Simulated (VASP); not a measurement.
# FeCO3 (R-3c) in VASP: single point with PBEsol

Aim: the single point of FeCO3 with PBEsol.

Everything below comes from runs of VASP 6.6.1. Logs are shortened: lines on timing, memory, paths and dates and some standing lists are left out, and cuts for length are marked.

## 1. The cell of the first run

The structure is trigonal, space group R-3c (No. 167). The conventional cell has a = 4.755 Å, b = 4.755 Å, c = 15.590 Å, α = 90.00°, β = 90.00°, γ = 120.00°. Within 2.9 Å of Fe (site symmetry -3) lie 6 O at 2.17 Å. C (site symmetry 32) has 3 O at 1.30 Å within 1.7 Å. O (site symmetry 2) has 1 C at 1.30 Å within 1.7 Å.

## 2. Single point, PBEsol

POSCAR reads:

```
FeCO3
1.0
    2.3774132700      1.3725990700      5.1966004000
   -2.3774132700      1.3725990700      5.1966004000
    0.0000000000     -2.7451981500      5.1966004000
Fe C O
2 2 6
Direct
    0.0000000000      0.0000000000      0.0000000000
    0.5000000000      0.5000000000      0.5000000000
    0.2500000000      0.2500000000      0.2500000000
    0.7500000000      0.7500000000      0.7500000000
    0.5243000000      0.9757000000      0.2500000000
    0.2500000000      0.5243000000      0.9757000000
    0.9757000000      0.2500000000      0.5243000000
    0.4757000000      0.0243000000      0.7500000000
    0.7500000000      0.4757000000      0.0243000000
    0.0243000000      0.7500000000      0.4757000000
```

INCAR.step1 reads:

```
SYSTEM = FeCO3
PREC = Accurate
ENCUT = 520
EDIFF = 1E-6
ISMEAR = -1
SIGMA = 0.1
LREAL = .False.
LASPH = .True.
NELM = 60
ALGO = Normal
ISIF = 2
LWAVE = .False.
LCHARG = .True.
LMAXMIX = 4
GGA = PS
NBANDS = 41
```

KPOINTS.step1 reads:

```
Automatic mesh
0
Gamma
  7 7 7
  0 0 0
```

INCAR.step2 reads:

```
SYSTEM = FeCO3
PREC = Accurate
ENCUT = 520
EDIFF = 1E-6
ISMEAR = -5
SIGMA = 0.1
LREAL = .False.
LASPH = .True.
NELM = 60
ALGO = Normal
ISIF = 2
LWAVE = .False.
LCHARG = .False.
LMAXMIX = 4
GGA = PS
LORBIT = 10
NBANDS = 41
NEDOS = 2001
ICHARG = 11
```

KPOINTS.step2 reads:

```
Automatic mesh
0
Gamma
  11 11 11
  0 0 0
```

Potentials or basis: VASP PAW PBE potentials, release 64 (Fe, C, O).

Run with:

```console
cat potpaw_PBE.64/Fe/POTCAR potpaw_PBE.64/C/POTCAR potpaw_PBE.64/O/POTCAR > POTCAR
cp INCAR.step1 INCAR
cp KPOINTS.step1 KPOINTS
mpirun -np 1 vasp_std > vasp.out
cp INCAR.step2 INCAR
cp KPOINTS.step2 KPOINTS
mpirun -np 1 vasp_std > vasp.out
```

OUTCAR:

```text
SYSTEM = FeCO3
   PREC = Accurate
   ENCUT = 520
   EDIFF = 1E-6
   ISMEAR = -5
   LREAL = .False.
   LASPH = .True.
   NELM = 60
   ISIF = 2
   GGA = PS
   LORBIT = 10
   ICHARG = 11

 ion  position               nearest neighbor table
   1  0.000  0.000  0.000-   7 2.17  10 2.17   8 2.17   5 2.17   9 2.17   6 2.17
   2  0.500  0.500  0.500-   6 2.17   9 2.17   8 2.17   5 2.17   7 2.17  10 2.17
   3  0.250  0.250  0.250-   6 1.30   7 1.30   5 1.30
   4  0.750  0.750  0.750-   9 1.30  10 1.30   8 1.30
   5  0.524  0.976  0.250-   3 1.30   2 2.17   1 2.17
   6  0.250  0.524  0.976-   3 1.30   2 2.17   1 2.17
   7  0.976  0.250  0.524-   3 1.30   1 2.17   2 2.17
   8  0.476  0.024  0.750-   4 1.30   2 2.17   1 2.17
   9  0.750  0.476  0.024-   4 1.30   2 2.17   1 2.17
  10  0.024  0.750  0.476-   4 1.30   1 2.17   2 2.17

  LATTYP: Found a trigonal (rhomboedric) cell.
 ALAT       =     5.8771402723
 COS(alpha) =     0.6727292076

  Lattice vectors:

 A1 = (   2.3774132700,   1.3725990700,   5.1966004000)
 A2 = (  -2.3774132700,   1.3725990700,   5.1966004000)
 A3 = (   0.0000000000,  -2.7451981500,   5.1966004000)

Analysis of symmetry for initial positions (statically):
=====================================================================
 Subroutine PRICEL returns:
 Original cell was already a primitive cell.

 Routine SETGRP: Setting up the symmetry group for a
 trigonal (rhombohedral) supercell.

 Subroutine GETGRP returns: Found 12 space group operations
 (whereof  6 operations were pure point group operations)
 out of a pool of 12 trial point group operations.

The static configuration has the point symmetry S_6 .
 The point group associated with its full space group is D_3d.

Analysis of symmetry for dynamics (positions and initial velocities):
=====================================================================
 Subroutine PRICEL returns:
 Original cell was already a primitive cell.

 Routine SETGRP: Setting up the symmetry group for a
 trigonal (rhombohedral) supercell.

 Subroutine GETGRP returns: Found 12 space group operations
 (whereof  6 operations were pure point group operations)
 out of a pool of 12 trial point group operations.

The dynamic configuration has the point symmetry S_6 .
 The point group associated with its full space group is D_3d.

 Subroutine INISYM returns: Found 12 space group operations
 (whereof  6 operations are pure point group operations),
 and found     1 'primitive' translations

----------------------------------------------------------------------------------------

                                     Primitive cell

  volume of cell :     101.7464

  direct lattice vectors                    reciprocal lattice vectors
     2.377413270  1.372599070  5.196600400     0.210312614  0.121424143  0.064144500
    -2.377413270  1.372599070  5.196600400    -0.210312614  0.121424143  0.064144500
     0.000000000 -2.745198150  5.196600400     0.000000000 -0.242848287  0.064144500

  length of vectors
     5.877140272  5.877140272  5.877139491     0.251176701  0.251176701  0.251176844

  position of ions in fractional coordinates (direct lattice)
     0.000000000  0.000000000  0.000000000
     0.500000000  0.500000000  0.500000000
     0.250000000  0.250000000  0.250000000
     0.750000000  0.750000000  0.750000000
     0.524300000  0.975700000  0.250000000
     0.250000000  0.524300000  0.975700000
     0.975700000  0.250000000  0.524300000
     0.475700000  0.024300000  0.750000000
     0.750000000  0.475700000  0.024300000
     0.024300000  0.750000000  0.475700000

  ion indices of the primitive-cell ions
   primitive index   ion index
                 1           1
                 2           2
                 3           3
                 4           4
                 5           5
                 6           6
                 7           7
                 8           8
                 9           9
                10          10

----------------------------------------------------------------------------------------

 KPOINTS: Automatic mesh

Automatic generation of k-mesh.
 Grid dimensions read from file:
 generate k-points for:   11   11   11

 Generating k-lattice:

  Cartesian coordinates                     Fractional coordinates (reciprocal lattice)
     0.019119329  0.011038558  0.005831318     0.090909091  0.000000000  0.000000000
    -0.019119329  0.011038558  0.005831318     0.000000000  0.090909091  0.000000000
     0.000000000 -0.022077117  0.005831318     0.000000000  0.000000000  0.090909091

  Length of vectors
     0.022834246  0.022834246  0.022834259

  Shift w.r.t. Gamma in fractional coordinates (k-lattice)
     0.000000000  0.000000000  0.000000000

 TETIRR: Found    671 inequivalent tetrahedra from     7986

 Subroutine IBZKPT returns following result:
 ===========================================

 Found    146 irreducible k-points:

 Following reciprocal coordinates:
            Coordinates               Weight
  0.000000  0.000000  0.000000      1.000000
  0.090909  0.000000  0.000000      6.000000
  0.181818  0.000000  0.000000      6.000000
  0.272727  0.000000 -0.000000      6.000000
  0.363636  0.000000  0.000000      6.000000
  0.454545  0.000000  0.000000      6.000000
[... 16 lines left out ...]
 -0.272727  0.181818 -0.000000     12.000000
 -0.181818  0.181818  0.000000      6.000000
 [... further k-points ...]
   k-points           NKPTS =    146   k-points in BZ     NKDIM =    146   number of bands    NBANDS=     41
   number of dos      NEDOS =   2001   number of ions     NIONS =     10
   total plane-waves  NPLWV = 110592
   dimension x,y,z NGX =    48 NGY =   48 NGZ =   48
   dimension x,y,z NGXF=    96 NGYF=   96 NGZF=   96
   ions per type =               2   2   6
   NGX,Y,Z   is equivalent  to a cutoff of  13.58, 13.58, 13.58 a.u.
   NGXF,Y,Z  is equivalent  to a cutoff of  27.16, 27.16, 27.16 a.u.
 SYSTEM =  FeCO3
   PREC   = accura    normal or accurate (medium, high low for compatibility)
   ISTART =      0    job   : 0-new  1-cont  2-samecut
   ICHARG =     11    charge: 1-file 2-atom 10-const
   ISPIN  =      1    spin polarized calculation?
   LNONCOLLINEAR =      F non collinear calculations
   LSORBIT =      F    spin-orbit coupling
   LASPH  =      T    aspherical Exc in radial PAW
   ENCUT  =  520.0 eV  38.22 Ry    6.18 a.u.  10.93 10.93 10.93*2*pi/ulx,y,z
   NELM   =     60;   NELMIN=  2; NELMDL=  0     # of ELM steps
   EDIFF  = 0.1E-05   stopping-criterion for ELM
   LREAL  =      F    real-space projection
   EDIFFG = 0.1E-04   stopping-criterion for IOM
   NSW    =      0    number of steps for IOM
   IBRION =     -1    ionic relax: 0-MD 1-quasi-New 2-CG
   NFREE  =      0    steps in history (QN), initial steepest desc. (CG)
   ISIF   =      2    stress and relaxation
   ISYM   =      2    0-nonsym 1-usesym 2-fastsym
   POTIM  = 0.5000    time-step for ionic-motion
   TEBEG  =    0.0;   TEEND  =   0.0 temperature during run
   PSTRESS=    0.0 pullay stress
   NELECT =      60.0000    total number of electrons
   NUPDOWN=      -1.0000    fix difference up-down
   EMIN   =  10.00;   EMAX   =-10.00  energy-range for DOS
   EFERMI =   0.00;   METHOD = LEGACY
   ISMEAR =    -5;   SIGMA  =   0.10  broadening in eV -4-tet -1-fermi 0-gaus
   EFERMI_NEDOS =   21; number of points for ismear=-14 and -15
   IALGO  =     38    algorithm
   IMIX   =      4    mixing-type and parameters
     AMIX     =   0.40;   BMIX     =  1.00
     AMIX_MAG =   1.60;   BMIX_MAG =  1.00
  volume/ion in A,a.u.               =      10.17        68.66
  Fermi-wavevector in a.u.,A,eV,Ry     =   1.372837  2.594285 25.642642  1.884681
  Thomas-Fermi vector in A             =   2.498408
   LORBIT       =     10    0 simple, 1 ext, 2 COOP (PROOUT), +10 PAW based schemes
   GGA     = PS    functional components
   LHFCALC =     F    Hartree Fock is set to
   AEXX    =    0.0000 exact exchange contribution
   IVDW    =     0    specifies the selected vdW correction
   LEPSILON=     F    determine dielectric tensor
   LRPA    =     F    only Hartree local field effects (RPA)
 non-spin polarized calculation
 Fermi weights with tetrahedron method with Bloechl corrections
  energy-cutoff  :      520.00
  volume of cell :      101.75
 maximum number of plane-waves:      2774
 NGX is ok and might be reduce to    48

 number of electron      60.0000002 magnetization

 Free energy of the ion-electron system (eV)
  ---------------------------------------------------
  ext. energy  EPLUGINS =         0.00000000
  ---------------------------------------------------
  free energy    TOTEN  =       -77.29050155 eV

  energy without entropy =      -77.29050155  energy(sigma->0) =      -77.29050155

 E-fermi :   3.3461     XC(G=0): -10.9588

 val. band max:        3.3420048317   @ k =  -0.1818   0.3636   0.1818
 cond. band min:       3.7070801355   @ k =   0.4545   0.4545   0.0000
 fundamental gap:      0.3650753038
 Fermi energy:         3.3461416592

 k-point     1 :       0.0000    0.0000    0.0000
  band No.  band energies     occupation
      1     -20.7234      2.00000
      2     -20.3129      2.00000
      3     -17.4479      2.00000
      4     -17.4478      2.00000
      5     -17.2881      2.00000
      6     -17.2881      2.00000
[... 1045 lines left out ...]
     40      11.8994      0.00000
     41      12.4970      0.00000

 [... further k-points ...]

------------------------ aborting loop because EDIFF is reached ----------------------------------------

  FORCE on cell =-STRESS in cart. coord.  units (eV):
  Direction    XX          YY          ZZ          XY          YZ          ZX
  --------------------------------------------------------------------------------------
  -------------------------------------------------------------------------------------
  Total      -14.3080624    -14.3080391    -14.7178691      0.0000000      0.0000000      0.0000000
  in kB     -225.3058417   -225.3054746   -231.7589750      0.0000000      0.0000001      0.0000000
  external PRESSURE =    -227.4567638 kB  Pullay stress =       0.0000000 kB

 VOLUME and BASIS-vectors are now :
 -----------------------------------------------------------------------------
  energy-cutoff  :      520.00
  volume of cell :      101.75
      direct lattice vectors                 reciprocal lattice vectors
     2.377413270  1.372599070  5.196600400     0.210312614  0.121424143  0.064144500
    -2.377413270  1.372599070  5.196600400    -0.210312614  0.121424143  0.064144500
     0.000000000 -2.745198150  5.196600400     0.000000000 -0.242848287  0.064144500

 POSITION                                       TOTAL-FORCE (eV/Angst)
 -----------------------------------------------------------------------------------
      0.00000      0.00000      0.00000         0.000000     -0.000000      0.000000
      0.00000     -0.00000      7.79490         0.000000      0.000000      0.000000
      0.00000     -0.00000      3.89745         0.000000      0.000000      0.000000
      0.00000     -0.00000     11.69235         0.000000     -0.000000      0.000000
     -1.07316      1.37260      9.09405         0.609392     -0.000000      0.000000
     -0.65212     -1.61569      9.09405        -0.304696      0.527749      0.000000
      1.72529      0.24309      9.09405        -0.304696     -0.527749      0.000000
      1.07316     -1.37260      6.49575        -0.609392     -0.000000     -0.000000
      0.65212      1.61569      6.49575         0.304696     -0.527749      0.000000
     -1.72529     -0.24309      6.49575         0.304696      0.527749      0.000000
 -----------------------------------------------------------------------------------
    total drift:                                0.000000      0.000000     -0.000000

  FREE ENERGIE OF THE ION-ELECTRON SYSTEM (eV)
  ---------------------------------------------------
  free  energy   TOTEN  =       -77.2905015524 eV

  energy  without entropy=      -77.2905015524  energy(sigma->0) =      -77.29050155

 total charge

# of ion       s       p       d       tot
------------------------------------------
    1        0.228   0.276   6.207   6.711
    2        0.228   0.276   6.207   6.711
    3        0.839   1.675   0.000   2.515
    4        0.839   1.675   0.000   2.515
    5        1.553   3.521   0.000   5.075
    6        1.553   3.521   0.000   5.075
    7        1.553   3.521   0.000   5.075
    8        1.553   3.521   0.000   5.075
    9        1.553   3.521   0.000   5.075
   10        1.553   3.521   0.000   5.075
--------------------------------------------------
tot         11.455  25.031  12.414  48.900
```

Wall time 14 min (1 thread of Intel Xeon Platinum 8488C (Sapphire Rapids), shared host); peak memory 0.65 GiB.

What came out:

* Valence electrons inside the program's atomic spheres: Fe 6.71; C 2.52; O 5.08

Levels at points of the mesh, in eV from the valence-band top:
```csv
k point,band 27,band 28,band 29,band 30,band 31,band 32,band 33,band 34
"(0.00, 0.00, 0.00)",-0.29,-0.15,-0.15,-0.08,0.43,0.43,1.17,1.17
```

Caveat: the PAW data sets were made with another functional, which shifts forces and pressure a little; the run has no spin polarisation. Spin polarisation is off, so any magnetic state and its effect on volume and gap are missing.
